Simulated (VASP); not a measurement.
# Ba8F17 (a cell with a defect) in VASP: electric field gradients with HSE06

Aim: the electric field gradients of Ba8F17 (a cell with a defect) with HSE06.

Everything below comes from runs of VASP 6.6.1. Logs are shortened: lines on timing, memory, paths and dates and some standing lists are left out, and cuts for length are marked.

## (1) The cell of the first run

The cell holds a defect, 25 atoms: a = 8.833 Å, b = 8.833 Å, c = 8.833 Å, α = 60.00°, β = 60.00°, γ = 60.00°.

## (2) Electric field gradients, HSE06, collinear spin

Input file POSCAR:

```
Ba8F17
1.0
    0.0000000000      6.2459912700      6.2459912700
    6.2459912700      0.0000000000      6.2459912700
    6.2459912700      6.2459912700      0.0000000000
Ba F
8 17
Direct
    0.0040493120      0.0040493120      0.0040493120
    0.0026067570      0.0026067570      0.5036207020
    0.0026067570      0.5036207020      0.0026067570
   -0.0037050500      0.5013428680      0.5013428680
    0.5036207020      0.0026067570      0.0026067570
    0.5013428680     -0.0037050500      0.5013428680
    0.5013428680      0.5013428680     -0.0037050500
    0.5025563210      0.5025563210      0.5025563210
    0.1279973520      0.1279973520      0.1279973520
    0.3761253350      0.3761253350      0.3761253350
    0.1191723530      0.1191723530      0.6461645370
    0.3785240470      0.3785240470      0.8696910850
    0.1191723530      0.6461645370      0.1191723530
    0.3785240470      0.8696910850      0.3785240470
    0.1316830760      0.6221616400      0.6221616400
    0.3860772140      0.8740012740      0.8740012740
    0.6461645370      0.1191723530      0.1191723530
    0.8696910850      0.3785240470      0.3785240470
    0.6221616400      0.1316830760      0.6221616400
    0.8740012740      0.3860772140      0.8740012740
    0.6221616400      0.6221616400      0.1316830760
    0.8740012740      0.8740012740      0.3860772140
    0.6243944130      0.6243944130      0.6243944130
    0.8739323390      0.8739323390      0.8739323390
    0.2784778630      0.2784778630      0.2784778630
```

Input file INCAR.step1:

```
PREC = Accurate ; ENCUT = 520
ISMEAR = -1 ; SIGMA = 0.01
LREAL = Auto ; LASPH = True
NELM = 150 ; ALGO = Normal
ISIF = 2 ; LWAVE = True
LCHARG = False ; ISPIN = 2
MAGMOM = 0 0 0 0 0 0 0 0.01 0.01 0.37 0 0 0 0 0 0 0 0 0 0 0 0 0 0 0.69 ; LORBIT = 11
NUPDOWN = 1.0 ; GGA = PE
EDIFF = 1E-5 ; NBANDS = 122
LUSENCCL = False
```

Input file INCAR.step2:

```
PREC = Accurate ; ENCUT = 520
EDIFF = 1E-8 ; ISMEAR = -1
SIGMA = 0.01 ; LREAL = Auto
LASPH = True ; NELM = 150
ALGO = Normal ; ISIF = 2
LWAVE = False ; LCHARG = False
ISPIN = 2 ; MAGMOM = 0 0 0 0 0 0 0 0.01 0.01 0.37 0 0 0 0 0 0 0 0 0 0 0 0 0 0 0.69
LORBIT = 11 ; NUPDOWN = 1.0
GGA = PE ; LHFCALC = True
HFSCREEN = 0.2079 ; PRECFOCK = Fast
LEFG = True ; ISTART = 1
NBANDS = 122 ; LUSENCCL = False
```

Input file KPOINTS:

```
Automatic mesh
0
Gamma
  1 1 1
```

Potentials or basis: VASP PAW PBE potentials, release 64 (Ba_sv, F).

On the command line:

```console
> cat potpaw_PBE.64/Ba_sv/POTCAR potpaw_PBE.64/F/POTCAR > POTCAR
> cp INCAR.step1 INCAR
> mpirun -np 1 vasp_std > vasp.out
> cp INCAR.step2 INCAR
> mpirun -np 1 vasp_std > vasp.out
```

OUTCAR:

```text
PREC = Accurate
   ENCUT = 520
   EDIFF = 1E-8
   ISMEAR = -1
   LREAL = Auto
   LASPH = True
   NELM = 150
   ISIF = 2
   ISPIN = 2
   LORBIT = 11
   NUPDOWN = 1.0
   GGA = PE
   LHFCALC = True
   HFSCREEN = 0.2079
   PRECFOCK = Fast
   ISTART = 1

 ion  position               nearest neighbor table
   1  0.004  0.004  0.004-  11 2.58  13 2.58  17 2.58   9 2.68  16 2.76  20 2.76  22 2.76  24 2.82
                             5 4.40   2 4.40   3 4.40   4 4.42   6 4.42   4 4.42   7 4.42   6 4.42
   2  0.003  0.003  0.504-  24 2.67  22 2.70   9 2.71  14 2.71  18 2.71  11 2.71  15 2.74  19 2.74
                             4 4.37   6 4.37   1 4.40   5 4.41   3 4.41   8 4.42   8 4.42   3 4.43
   3  0.003  0.504  0.003-  24 2.67  20 2.70   9 2.71  12 2.71  18 2.71  13 2.71  21 2.74  15 2.74
                             4 4.37   7 4.37   1 4.40   5 4.41   2 4.41   8 4.42   8 4.42   2 4.43
   4  0.996  0.501  0.501-  23 2.68  18 2.68  22 2.69  20 2.69  15 2.72  10 2.74  13 2.76  11 2.76
                            25 2.83   8 4.35   2 4.37   3 4.37   6 4.37   7 4.37   1 4.42   1 4.42
   5  0.504  0.003  0.003-  24 2.67  16 2.70   9 2.71  12 2.71  14 2.71  17 2.71  21 2.74  19 2.74
                             6 4.37   7 4.37   1 4.40   2 4.41   3 4.41   8 4.42   8 4.42   3 4.43
   6  0.501  0.996  0.501-  23 2.68  14 2.68  22 2.69  16 2.69  19 2.72  10 2.74  17 2.76  11 2.76
                            25 2.83   8 4.35   2 4.37   5 4.37   4 4.37   7 4.37   1 4.42   1 4.42
   7  0.501  0.501  0.996-  23 2.68  12 2.68  20 2.69  16 2.69  21 2.72  10 2.74  17 2.76  13 2.76
                            25 2.83   8 4.35   3 4.37   5 4.37   4 4.37   6 4.37   1 4.42   1 4.42
   8  0.503  0.503  0.503-  23 2.64  14 2.65  18 2.65  12 2.65  19 2.68  21 2.68  15 2.68  10 2.74
                             7 4.35   4 4.35   6 4.35   5 4.42   2 4.42   3 4.42   2 4.42   5 4.42
   9  0.128  0.128  0.128-   1 2.68   2 2.71   3 2.71   5 2.71
  10  0.376  0.376  0.376-   8 2.74   6 2.74   7 2.74   4 2.74
  11  0.119  0.119  0.646-   1 2.58   2 2.71   4 2.76   6 2.76
  12  0.379  0.379  0.870-   8 2.65   7 2.68   3 2.71   5 2.71
  13  0.119  0.646  0.119-   1 2.58   3 2.71   7 2.76   4 2.76
  14  0.379  0.870  0.379-   8 2.65   6 2.68   2 2.71   5 2.71
[... 8 lines left out ...]
  23  0.624  0.624  0.624-   8 2.64   6 2.68   7 2.68   4 2.68
  24  0.874  0.874  0.874-   2 2.67   3 2.67   5 2.67   1 2.82
  25  0.278  0.278  0.278-   4 2.83   6 2.83   7 2.83

  LATTYP: Found a face centered cubic cell.
 ALAT       =    12.4919825400

  Lattice vectors:

 A1 = (   0.0000000000,   6.2459912700,   6.2459912700)
 A2 = (   6.2459912700,   0.0000000000,   6.2459912700)
 A3 = (   6.2459912700,   6.2459912700,   0.0000000000)

Analysis of symmetry for initial positions (statically):
=====================================================================
 Subroutine PRICEL returns:
 Original cell was already a primitive cell.

 Routine SETGRP: Setting up the symmetry group for a
 face centered cubic supercell.

 Subroutine GETGRP returns: Found  6 space group operations
 (whereof  6 operations were pure point group operations)
 out of a pool of 48 trial point group operations.

The static configuration has the point symmetry C_3v.
[... 490 lines left out ...]
     10.91715     10.91715     10.91715         0.017536      0.017536      0.017536
      3.47874      3.47874      3.47874         0.301031      0.301031      0.301031
 -----------------------------------------------------------------------------------
    total drift:                               -0.005970     -0.005980     -0.004807

  FREE ENERGIE OF THE ION-ELECTRON SYSTEM (eV)
  ---------------------------------------------------
  free  energy   TOTEN  =      -165.9329061125 eV

  energy  without entropy=     -165.9329061125  energy(sigma->0) =     -165.93290611

 Electric field gradients (V/A^2)
---------------------------------------------------------------------
 ion       V_xx      V_yy      V_zz      V_xy      V_xz      V_yz
---------------------------------------------------------------------
   1       0.001     0.000    -0.001    18.427    18.427    18.427
   2      -0.071    -0.071     0.142   -11.916     4.611     4.611
   3      -0.071     0.143    -0.072     4.610   -11.916     4.611
   4     -34.724    17.362    17.362   -10.878   -10.878     4.575
   5       0.143    -0.072    -0.071     4.610     4.610   -11.916
   6      17.362   -34.724    17.362   -10.878     4.575   -10.878
[... 17 lines left out ...]
  24       0.000    -0.000     0.000     0.174     0.174     0.174
  25       0.038     0.038    -0.076   183.975   183.917   183.917
---------------------------------------------------------------------

 Electric field gradients after diagonalization (V/A^2)
 (convention: |V_zz| > |V_xx| > |V_yy|)
----------------------------------------------------------------------
 ion       V_xx      V_yy      V_zz     asymmetry (V_yy - V_xx)/ V_zz
----------------------------------------------------------------------
   1     -18.427   -18.426    36.853       0.000
   2      11.845     2.982   -14.827       0.598
   3      11.845     2.983   -14.827       0.598
   4      25.845    12.787   -38.632       0.338
   5      11.844     2.983   -14.827       0.598
   6      25.844    12.787   -38.631       0.338
[... 17 lines left out ...]
  24      -0.174    -0.174     0.349       0.000
  25    -183.937  -183.935   367.872       0.000
----------------------------------------------------------------------

           NMR quadrupolar parameters

 Cq : quadrupolar parameter    Cq=e*Q*V_zz/h
 eta: asymmetry parameters     (V_yy - V_xx)/ V_zz
 Q  : nuclear electric quadrupole moment in mb (millibarn)
----------------------------------------------------------------------
 ion       Cq(MHz)       eta       Q (mb)
----------------------------------------------------------------------
   1       0.089       0.000       1.000
   2      -0.036       0.598       1.000
   3      -0.036       0.598       1.000
   4      -0.093       0.338       1.000
   5      -0.036       0.598       1.000
   6      -0.093       0.338       1.000
[... 17 lines left out ...]
  24       0.001       0.000       1.000
  25       0.890       0.000       1.000
----------------------------------------------------------------------

 total charge

# of ion       s       p       d       tot
------------------------------------------
    1        1.996   5.659   0.203   7.858
    2        1.993   5.655   0.179   7.827
    3        1.993   5.655   0.179   7.827
    4        1.993   5.658   0.183   7.834
    5        1.993   5.655   0.179   7.827
    6        1.993   5.658   0.183   7.834
[... 17 lines left out ...]
   24        1.741   4.398   0.000   6.139
   25        1.764   4.165   0.000   5.929
--------------------------------------------------
tot         45.581 119.692   1.493 166.767

 magnetization (x)

# of ion       s       p       d       tot
------------------------------------------
    1       -0.000   0.000  -0.000  -0.000
    2       -0.000   0.000  -0.000  -0.000
    3       -0.000   0.000  -0.000  -0.000
    4       -0.000  -0.000  -0.002  -0.002
    5       -0.000   0.000  -0.000  -0.000
    6       -0.000  -0.000  -0.002  -0.002
[... 17 lines left out ...]
   24       -0.000  -0.000   0.000  -0.000
   25        0.005   0.586   0.000   0.591
--------------------------------------------------
tot          0.009   0.934  -0.004   0.939
```

OSZICAR.step1:

```text
N       E                     dE             d eps       ncg     rms          rms(c)
DAV:   1     0.160060029333E+04    0.16006E+04   -0.10557E+05   488   0.154E+03
DAV:   2    -0.192348834311E+02   -0.16198E+04   -0.15757E+04   596   0.347E+02
DAV:   3    -0.145362575900E+03   -0.12613E+03   -0.12545E+03   568   0.102E+02
DAV:   4    -0.151652784651E+03   -0.62902E+01   -0.62836E+01   680   0.177E+01
DAV:   5    -0.151755435546E+03   -0.10265E+00   -0.10264E+00   664   0.280E+00    0.245E+01
DAV:   6    -0.137539067789E+03    0.14216E+02   -0.69463E+01   584   0.271E+01    0.122E+01
DAV:   7    -0.137837176909E+03   -0.29811E+00   -0.54460E+00   592   0.728E+00    0.674E+00
DAV:   8    -0.138034291314E+03   -0.19711E+00   -0.21516E+00   566   0.513E+00    0.476E+00
DAV:   9    -0.137963399723E+03    0.70892E-01   -0.38757E-01   638   0.264E+00    0.241E+00
DAV:  10    -0.137996156314E+03   -0.32757E-01   -0.22564E-01   604   0.178E+00    0.796E-01
DAV:  11    -0.138029557210E+03   -0.33401E-01   -0.76641E-02   584   0.888E-01    0.589E-01
DAV:  12    -0.138036074083E+03   -0.65169E-02   -0.95744E-03   608   0.365E-01    0.404E-01
DAV:  13    -0.138041058438E+03   -0.49844E-02   -0.11872E-02   592   0.337E-01    0.238E-01
DAV:  14    -0.138043148953E+03   -0.20905E-02   -0.24644E-03   560   0.198E-01    0.115E-01
DAV:  15    -0.138043412818E+03   -0.26386E-03   -0.75589E-04   616   0.885E-02    0.329E-02
DAV:  16    -0.138043474628E+03   -0.61810E-04   -0.10295E-04   568   0.329E-02    0.161E-02
DAV:  17    -0.138043494952E+03   -0.20324E-04   -0.13242E-05   408   0.148E-02    0.895E-03
DAV:  18    -0.138043499819E+03   -0.48675E-05   -0.72137E-06   384   0.104E-02
   1 F= -.13804350E+03 E0= -.13804350E+03  d E =-.471874E-05  mag=     1.0000
```

Wall time 8.4 min (1 × NVIDIA H100 80GB with 1 thread of Intel Xeon Platinum 8481C at 2.70GHz (Sapphire Rapids), shared host); peak memory 1.6 GiB.

Results:

```yaml
Free_energy: -165.9329 eV
Pressure: 0.5 GPa
Largest_force: 0.669 eV/Å
Net_moment: 1.00 μB per cell
Site_moments: Ba -0.00, +0.01 (each value once); F +0.01, +0.33, -0.00, +0.00, +0.59 (each value once) μB
Largest_electric_field_gradient_by_atom: Ba +36.9, -14.8, -38.6, +74.9 (each value once); F +1.2, +183.8, -13.8, -3.4, +4.5, +3.1, -0.9, +0.3, +367.9 (each value once) V/Å²
Valence_electrons_inside_the_program's_atomic_spheres: Ba 7.86, 7.83 (each value once); F 6.14, 6.04, 5.93 (each value once)
```

Forces in eV/Å, atoms in the order of the input:
```
Ba   0.041  0.041  0.041
Ba  -0.028 -0.028 -0.066
Ba  -0.028 -0.066 -0.028
Ba   0.181 -0.043 -0.043
Ba  -0.066 -0.028 -0.028
Ba  -0.043  0.181 -0.043
Ba  -0.043 -0.043  0.181
Ba   0.006  0.006  0.006
F    0.012  0.012  0.012
F   -0.386 -0.386 -0.386
F   -0.053 -0.053  0.094
F    0.051  0.051 -0.025
F   -0.053  0.094 -0.053
F    0.051 -0.025  0.051
F    0.012 -0.023 -0.023
F   -0.013 -0.007 -0.007
F    0.094 -0.053 -0.053
F   -0.025  0.051  0.051
F   -0.023  0.012 -0.023
F   -0.007 -0.013 -0.007
F   -0.023 -0.023  0.012
F   -0.007 -0.007 -0.013
F    0.033  0.033  0.033
F    0.018  0.018  0.018
F    0.301  0.301  0.301
```

Stress tensor (GPa, compression positive):
```
 0.52 -0.39 -0.39
-0.39  0.52 -0.39
-0.39 -0.39  0.52
```

Electric field gradients, principal values (V/Å²):
```
atom     least    middle  greatest (by size)
1 Ba   -18.426   -18.427              36.853
2 Ba     2.982    11.845             -14.827
3 Ba     2.983    11.845             -14.827
4 Ba    12.787    25.845             -38.632
5 Ba     2.983    11.844             -14.827
6 Ba    12.787    25.844             -38.631
7 Ba    12.788    25.845             -38.633
8 Ba   -37.467   -37.468              74.936
 9 F    -0.612    -0.612               1.224
10 F   -91.881   -91.882             183.763
11 F     6.486     7.278             -13.763
12 F     0.822     2.590              -3.412
13 F     6.486     7.278             -13.764
14 F     0.822     2.591              -3.413
15 F    -0.728    -3.748               4.476
16 F    -0.627    -2.464               3.091
17 F     6.486     7.278             -13.764
18 F     0.822     2.591              -3.413
19 F    -0.728    -3.748               4.476
20 F    -0.627    -2.464               3.091
21 F    -0.728    -3.748               4.476
22 F    -0.627    -2.464               3.091
23 F     0.435     0.435              -0.869
24 F    -0.174    -0.174               0.349
25 F  -183.935  -183.937             367.872
```

Caveat: the k points lie up to 0.87 Å⁻¹ apart; without QUAD_EFG the Cq values of the log hold for a quadrupole moment of 1 mb, not for the nuclei; the PAW data sets were made with another functional, which shifts forces and pressure a little; the total moment is fixed, so each spin has its own Fermi level.
